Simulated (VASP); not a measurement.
# HfOs (Pm-3m) in VASP: notebook

The runs below take HfOs through single point, relaxation of cell and atoms, with PBEsol.

Program: VASP 6.6.1. These are calculated values, not measurements. Logs are shortened: lines on timing, memory, paths and dates and some standing lists are left out, and cuts for length are marked.

### 1 The cell of the first run

It takes space group Pm-3m (No. 221, cubic). Conventional cell: a = 3.224 Å, b = 3.224 Å, c = 3.224 Å, α = 90.00°, β = 90.00°, γ = 90.00°. Hf (site symmetry m-3m) has 8 Os at 2.79 Å as nearest neighbours. Around Os (site symmetry m-3m) lie 8 Hf at 2.79 Å.

### 2 Single point, PBEsol (cell and atoms relaxed by PAW)

Contents of INCAR:

```
SYSTEM = HfOs
ALGO = Normal ; EDIFF = 1E-7
ENCUT = 520 ; GGA = PS
ISIF = 2 ; ISMEAR = -1
LASPH = .TRUE. ; LCHARG = .FALSE.
LREAL = .FALSE. ; LWAVE = .FALSE.
NBANDS = 16 ; NELM = 80
PREC = Accurate ; SIGMA = 0.08
```

Contents of KPOINTS:

```
k-points
0
G
  12 12 12
  0 0 0
```

Contents of POSCAR:

```
HfOs
1.0
    3.2235060473      0.0000000000      0.0000000000
    0.0000000000      3.2235060473      0.0000000000
    0.0000000000      0.0000000000      3.2235060473
Hf Os
1 1
Direct
    0.0000000000      0.0000000000      0.0000000000
    0.5000000000      0.5000000000      0.5000000000
```

Potentials or basis: VASP PAW PBE potentials, release 64 (Hf_pv, Os).

On the command line:

```
> cat potpaw_PBE.64/Hf_pv/POTCAR potpaw_PBE.64/Os/POTCAR > POTCAR
> mpirun -np 1 vasp_std > vasp.out
```

OUTCAR:

```text
SYSTEM = HfOs
   EDIFF = 1E-7
   ENCUT = 520
   GGA = PS
   ISIF = 2
   ISMEAR = -1
   LASPH = .TRUE.
   LREAL = .FALSE.
   NELM = 80
   PREC = Accurate

 ion  position               nearest neighbor table
   1  0.000  0.000  0.000-   2 2.79   2 2.79   2 2.79   2 2.79   2 2.79   2 2.79   2 2.79   2 2.79

   2  0.500  0.500  0.500-   1 2.79   1 2.79   1 2.79   1 2.79   1 2.79   1 2.79   1 2.79   1 2.79

  LATTYP: Found a simple cubic cell.
 ALAT       =     3.2235060473

  Lattice vectors:

 A1 = (   3.2235060473,   0.0000000000,   0.0000000000)
 A2 = (   0.0000000000,   3.2235060473,   0.0000000000)
 A3 = (   0.0000000000,   0.0000000000,   3.2235060473)

Analysis of symmetry for initial positions (statically):
=====================================================================
 Subroutine PRICEL returns:
 Original cell was already a primitive cell.

 Routine SETGRP: Setting up the symmetry group for a
 simple cubic supercell.

 Subroutine GETGRP returns: Found 48 space group operations
 (whereof 48 operations were pure point group operations)
 out of a pool of 48 trial point group operations.

The static configuration has the point symmetry O_h .

Analysis of symmetry for dynamics (positions and initial velocities):
=====================================================================
 Subroutine PRICEL returns:
 Original cell was already a primitive cell.

 Routine SETGRP: Setting up the symmetry group for a
 simple cubic supercell.

 Subroutine GETGRP returns: Found 48 space group operations
 (whereof 48 operations were pure point group operations)
 out of a pool of 48 trial point group operations.

The dynamic configuration has the point symmetry O_h .

 Subroutine INISYM returns: Found 48 space group operations
 (whereof 48 operations are pure point group operations),
 and found     1 'primitive' translations

----------------------------------------------------------------------------------------

                                     Primitive cell

  volume of cell :      33.4954

  direct lattice vectors                    reciprocal lattice vectors
     3.223506047  0.000000000  0.000000000     0.310221227  0.000000000  0.000000000
     0.000000000  3.223506047  0.000000000     0.000000000  0.310221227  0.000000000
     0.000000000  0.000000000  3.223506047     0.000000000  0.000000000  0.310221227

  length of vectors
     3.223506047  3.223506047  3.223506047     0.310221227  0.310221227  0.310221227

  position of ions in fractional coordinates (direct lattice)
     0.000000000  0.000000000  0.000000000
     0.500000000  0.500000000  0.500000000

  ion indices of the primitive-cell ions
   primitive index   ion index
                 1           1
                 2           2

----------------------------------------------------------------------------------------

 KPOINTS: k-points

Automatic generation of k-mesh.
 Grid dimensions read from file:
 generate k-points for:   12   12   12

 Generating k-lattice:

  Cartesian coordinates                     Fractional coordinates (reciprocal lattice)
     0.025851769  0.000000000  0.000000000     0.083333333  0.000000000  0.000000000
     0.000000000  0.025851769  0.000000000     0.000000000  0.083333333  0.000000000
     0.000000000  0.000000000  0.025851769     0.000000000  0.000000000  0.083333333

  Length of vectors
     0.025851769  0.025851769  0.025851769

  Shift w.r.t. Gamma in fractional coordinates (k-lattice)
     0.000000000  0.000000000  0.000000000

 Subroutine IBZKPT returns following result:
 ===========================================

 Found     84 irreducible k-points:

 Following reciprocal coordinates:
            Coordinates               Weight
  0.000000  0.000000  0.000000      1.000000
  0.083333  0.000000  0.000000      6.000000
  0.166667  0.000000  0.000000      6.000000
  0.250000  0.000000  0.000000      6.000000
  0.333333  0.000000  0.000000      6.000000
  0.416667  0.000000  0.000000      6.000000
[... 16 lines left out ...]
  0.333333  0.333333  0.000000     12.000000
  0.416667  0.333333  0.000000     24.000000
 [... further k-points ...]
   k-points           NKPTS =     84   k-points in BZ     NKDIM =     84   number of bands    NBANDS=     16
   number of dos      NEDOS =    301   number of ions     NIONS =      2
   total plane-waves  NPLWV =  13824
   dimension x,y,z NGX =    24 NGY =   24 NGZ =   24
   dimension x,y,z NGXF=    48 NGYF=   48 NGZF=   48
   ions per type =               1   1
   NGX,Y,Z   is equivalent  to a cutoff of  12.38, 12.38, 12.38 a.u.
   NGXF,Y,Z  is equivalent  to a cutoff of  24.76, 24.76, 24.76 a.u.
 SYSTEM =  HfOs
   PREC   = accura    normal or accurate (medium, high low for compatibility)
   ISTART =      0    job   : 0-new  1-cont  2-samecut
   ICHARG =      2    charge: 1-file 2-atom 10-const
   ISPIN  =      1    spin polarized calculation?
   LNONCOLLINEAR =      F non collinear calculations
   LSORBIT =      F    spin-orbit coupling
   LASPH  =      T    aspherical Exc in radial PAW
   ENCUT  =  520.0 eV  38.22 Ry    6.18 a.u.   5.99  5.99  5.99*2*pi/ulx,y,z
   NELM   =     80;   NELMIN=  2; NELMDL= -5     # of ELM steps
   EDIFF  = 0.1E-06   stopping-criterion for ELM
   LREAL  =      F    real-space projection
   EDIFFG = 0.1E-05   stopping-criterion for IOM
   NSW    =      0    number of steps for IOM
   IBRION =     -1    ionic relax: 0-MD 1-quasi-New 2-CG
   NFREE  =      0    steps in history (QN), initial steepest desc. (CG)
   ISIF   =      2    stress and relaxation
   ISYM   =      2    0-nonsym 1-usesym 2-fastsym
   POTIM  = 0.5000    time-step for ionic-motion
   TEBEG  =    0.0;   TEEND  =   0.0 temperature during run
   PSTRESS=    0.0 pullay stress
   NELECT =      18.0000    total number of electrons
   NUPDOWN=      -1.0000    fix difference up-down
   EMIN   =  10.00;   EMAX   =-10.00  energy-range for DOS
   EFERMI =   0.00;   METHOD = LEGACY
   ISMEAR =    -1;   SIGMA  =   0.08  broadening in eV -4-tet -1-fermi 0-gaus
   EFERMI_NEDOS =   21; number of points for ismear=-14 and -15
   IALGO  =     38    algorithm
   IMIX   =      4    mixing-type and parameters
     AMIX     =   0.40;   BMIX     =  1.00
     AMIX_MAG =   1.60;   BMIX_MAG =  1.00
  volume/ion in A,a.u.               =      16.75       113.02
  Fermi-wavevector in a.u.,A,eV,Ry     =   1.330977  2.515182 24.102713  1.771499
  Thomas-Fermi vector in A             =   2.460023
   LORBIT       =      0    0 simple, 1 ext, 2 COOP (PROOUT), +10 PAW based schemes
   GGA     = PS    functional components
   LHFCALC =     F    Hartree Fock is set to
   AEXX    =    0.0000 exact exchange contribution
   IVDW    =     0    specifies the selected vdW correction
   LEPSILON=     F    determine dielectric tensor
   LRPA    =     F    only Hartree local field effects (RPA)
 non-spin polarized calculation
  energy-cutoff  :      520.00
  volume of cell :       33.50
 maximum number of plane-waves:       922
 NGX is ok and might be reduce to    24
   NGX = 11   NGY = 11   NGZ = 11

 number of electron      18.0000001 magnetization

 Free energy of the ion-electron system (eV)
  ---------------------------------------------------
  ext. energy  EPLUGINS =         0.00000000
  ---------------------------------------------------
  free energy    TOTEN  =       -24.15042195 eV

  energy without entropy =      -24.14581561  energy(sigma->0) =      -24.14811878

 E-fermi :   7.0651     XC(G=0): -12.9482

 val. band max:        6.9180318895   @ k =   0.5000   0.0833   0.0833
 cond. band min:       7.1261043230   @ k =   0.4167   0.0833   0.0833
 fundamental gap:      0.2080724335
 Fermi energy:         7.0651296557

 k-point     1 :       0.0000    0.0000    0.0000
  band No.  band energies     occupation
      1     -23.1580      2.00000
      2     -23.1580      2.00000
      3     -23.1580      2.00000
      4      -2.0262      2.00000
      5       1.6533      2.00000
      6       1.6533      2.00000
[... 8 lines left out ...]
     15      15.2730      0.00000
     16      15.2730      0.00000

 k-point     2 :       0.0833    0.0000    0.0000
  band No.  band energies     occupation
      1     -23.1880      2.00000
      2     -23.1570      2.00000
      3     -23.1570      2.00000
      4      -1.8630      2.00000
      5       1.7283      2.00000
      6       1.7756      2.00000
[... 8 lines left out ...]
     15      14.7074      0.00000
     16      16.2973      0.00000

 k-point     3 :       0.1667    0.0000    0.0000
  band No.  band energies     occupation
      1     -23.2690      2.00000
      2     -23.1540      2.00000
      3     -23.1540      2.00000
      4      -1.3881      2.00000
      5       1.9496      2.00000
      6       2.1096      2.00000
[... 8 lines left out ...]
     15      13.5466      0.00000
     16      18.0515      0.00000

 k-point     4 :       0.2500    0.0000    0.0000
  band No.  band energies     occupation
      1     -23.3775      2.00000
      2     -23.1500      2.00000
      3     -23.1500      2.00000
      4      -0.6452      2.00000
      5       2.3025      2.00000
      6       2.5484      2.00000
[... 8 lines left out ...]
     15      12.6595      0.00000
     16      19.9900      0.00000
[... 324 lines left out ...]
 k-point    22 :       0.5000    0.2500    0.0000
  band No.  band energies     occupation
      1     -23.5430      2.00000
      2     -23.3228      2.00000
      3     -23.1195      2.00000
      4       1.6795      2.00000
      5       2.0223      2.00000
      6       4.3754      2.00000
[... 8 lines left out ...]
     15      13.4881      0.00000
     16      19.0825      0.00000

 k-point    23 :       0.3333    0.3333    0.0000
  band No.  band energies     occupation
      1     -23.4428      2.00000
      2     -23.4156      2.00000
      3     -23.1177      2.00000
      4       1.0818      2.00000
      5       2.1755      2.00000
      6       4.0707      2.00000
[... 8 lines left out ...]
     15      13.8286      0.00000
     16      17.7219      0.00000

 k-point    24 :       0.4167    0.3333    0.0000
  band No.  band energies     occupation
      1     -23.4969      2.00000
      2     -23.4151      2.00000
      3     -23.1108      2.00000
      4       1.2679      2.00000
      5       1.8758      2.00000
      6       3.9652      2.00000
[... 8 lines left out ...]
     15      13.5292      0.00000
     16      18.0522      0.00000

 [... further k-points ...]

------------------------ aborting loop because EDIFF is reached ----------------------------------------

  FORCE on cell =-STRESS in cart. coord.  units (eV):
  Direction    XX          YY          ZZ          XY          YZ          ZX
  --------------------------------------------------------------------------------------
  -------------------------------------------------------------------------------------
  Total       -0.1951927     -0.1951927     -0.1951927     -0.0000000     -0.0000000     -0.0000000
  in kB       -9.3366002     -9.3366002     -9.3366002     -0.0000000     -0.0000000     -0.0000000
  external PRESSURE =      -9.3366002 kB  Pullay stress =       0.0000000 kB

 VOLUME and BASIS-vectors are now :
 -----------------------------------------------------------------------------
  energy-cutoff  :      520.00
  volume of cell :       33.50
      direct lattice vectors                 reciprocal lattice vectors
     3.223506047  0.000000000  0.000000000     0.310221227  0.000000000  0.000000000
     0.000000000  3.223506047  0.000000000     0.000000000  0.310221227  0.000000000
     0.000000000  0.000000000  3.223506047     0.000000000  0.000000000  0.310221227

 POSITION                                       TOTAL-FORCE (eV/Angst)
 -----------------------------------------------------------------------------------
      0.00000      0.00000      0.00000         0.000000      0.000000      0.000000
      1.61175      1.61175      1.61175         0.000000      0.000000      0.000000
 -----------------------------------------------------------------------------------
    total drift:                                0.000000      0.000000     -0.000000

  FREE ENERGIE OF THE ION-ELECTRON SYSTEM (eV)
  ---------------------------------------------------
  free  energy   TOTEN  =       -24.1504219523 eV

  energy  without entropy=      -24.1458156058  energy(sigma->0) =      -24.14811878
```

It took 17 s on 1 thread of AMD EPYC 9R45 (Zen 5), shared host; peak memory 0.15 GiB.

Results:

| Property | Result |
| --- | --- |
| Free energy | -24.1504 eV |
| Pressure | -0.9 GPa |
| Band gap on the k mesh | none (metal or under the smearing width) |

Levels at points of the mesh, in eV from the Fermi level:
```tsv
k point	band 6	band 7	band 8	band 9	band 10	band 11	band 12	band 13
(0.00, 0.00, 0.00)	-5.41	-1.58	-1.58	-1.58	2.56	2.56	6.20	6.20
(0.50, 0.00, 0.00)	-3.64	-1.76	-1.76	-0.97	-0.65	1.11	1.39	1.39
(0.50, 0.50, 0.00)	-3.40	-3.40	0.56	0.73	0.92	0.92	3.36	6.23
(0.50, 0.50, 0.50)	-3.19	-2.07	-2.07	-2.07	0.66	0.66	4.31	6.46
```

Caveat: the PAW data sets were made with another functional, which shifts forces and pressure a little.

### 3 Relaxation of cell and atoms, PBEsol (cell and atoms relaxed by PAW)

Contents of INCAR:

```
SYSTEM = HfOs
PREC = Accurate
ENCUT = 600
EDIFF = 1E-7
ISMEAR = -1
SIGMA = 0.08
LREAL = .False.
LASPH = .True.
NELM = 100
ALGO = Normal
ISIF = 3
LWAVE = .False.
LCHARG = .False.
GGA = PS
IBRION = 2
NSW = 100
EDIFFG = -0.002
```

Contents of KPOINTS:

```
regular mesh
0
Gamma
  12 12 12
  0 0 0
```

Contents of POSCAR:

```
HfOs
1.0
    3.2390000000      0.0000000000      0.0000000000
    0.0000000000      3.2390000000      0.0000000000
    0.0000000000      0.0000000000      3.2390000000
Hf Os
1 1
Direct
    0.0000000000      0.0000000000      0.0000000000
    0.5000000000      0.5000000000      0.5000000000
```

Potentials or basis: VASP PAW PBE potentials, release 64 (Hf_pv, Os).

On the command line:

```
> cat potpaw_PBE.64/Hf_pv/POTCAR potpaw_PBE.64/Os/POTCAR > POTCAR
> mpirun -np 1 vasp_std > vasp.out
```

Wall time 72 s (1 thread of AMD EPYC 9R45 (Zen 5), shared host); peak memory 0.18 GiB.

It converged, with:

```yaml
Free_energy: -24.1515 eV
Relaxed_volume: 16.69 Å³/atom
Relaxed_cell: a = 3.220 Å, b = 3.220 Å, c = 3.220 Å, α = 90.00°, β = 90.00°, γ = 90.00°
Space_group_after_relaxing_to_0.05_Å: Pm-3m (No. 221)
Energy_gained_by_relaxing: 4.1 meV/atom
Ionic_steps: 4
Pressure_after_relaxing: 0.0 GPa
Band_gap_on_the_k_mesh: none (metal or under the smearing width)
```

Step by step:
| step | energy change (eV) | largest force (eV/Å) | pressure (GPa) | volume (Å³) |
| --- | --- | --- | --- | --- |
| 1 | 0.0000 | 0.0000 | -4.27 | 33.98 |
| 2 | 0.0541 | 0.0000 | 13.24 | 31.80 |
| 3 | -0.0082 | 0.0000 | -0.08 | 33.39 |
| 4 | -0.0082 | 0.0000 | 0.01 | 33.37 |

Final structure:
```
CELL_PARAMETERS angstrom
3.21960 0.00000 0.00000
0.00000 3.21960 0.00000
0.00000 0.00000 3.21960
ATOMIC_POSITIONS crystal
Hf 0.00000 0.00000 0.00000
Os 0.50000 0.50000 0.50000
```

Levels at points of the mesh, in eV from the Fermi level:
```tsv
k point	band 5	band 6	band 7	band 8	band 9	band 10	band 11	band 12	band 13
(0.00, 0.00, 0.00)	-5.44	-5.44	-1.58	-1.58	-1.58	2.57	2.57	6.23	6.23
(0.50, 0.00, 0.00)	-4.52	-3.66	-1.77	-1.77	-0.98	-0.65	1.13	1.40	1.40
(0.50, 0.50, 0.00)	-5.67	-3.41	-3.41	0.57	0.74	0.94	0.94	3.38	6.25
(0.50, 0.50, 0.50)	-3.20	-3.20	-2.08	-2.08	-2.08	0.67	0.67	4.34	6.49
```

Caveat: the PAW data sets were made with another functional, which shifts forces and pressure a little.
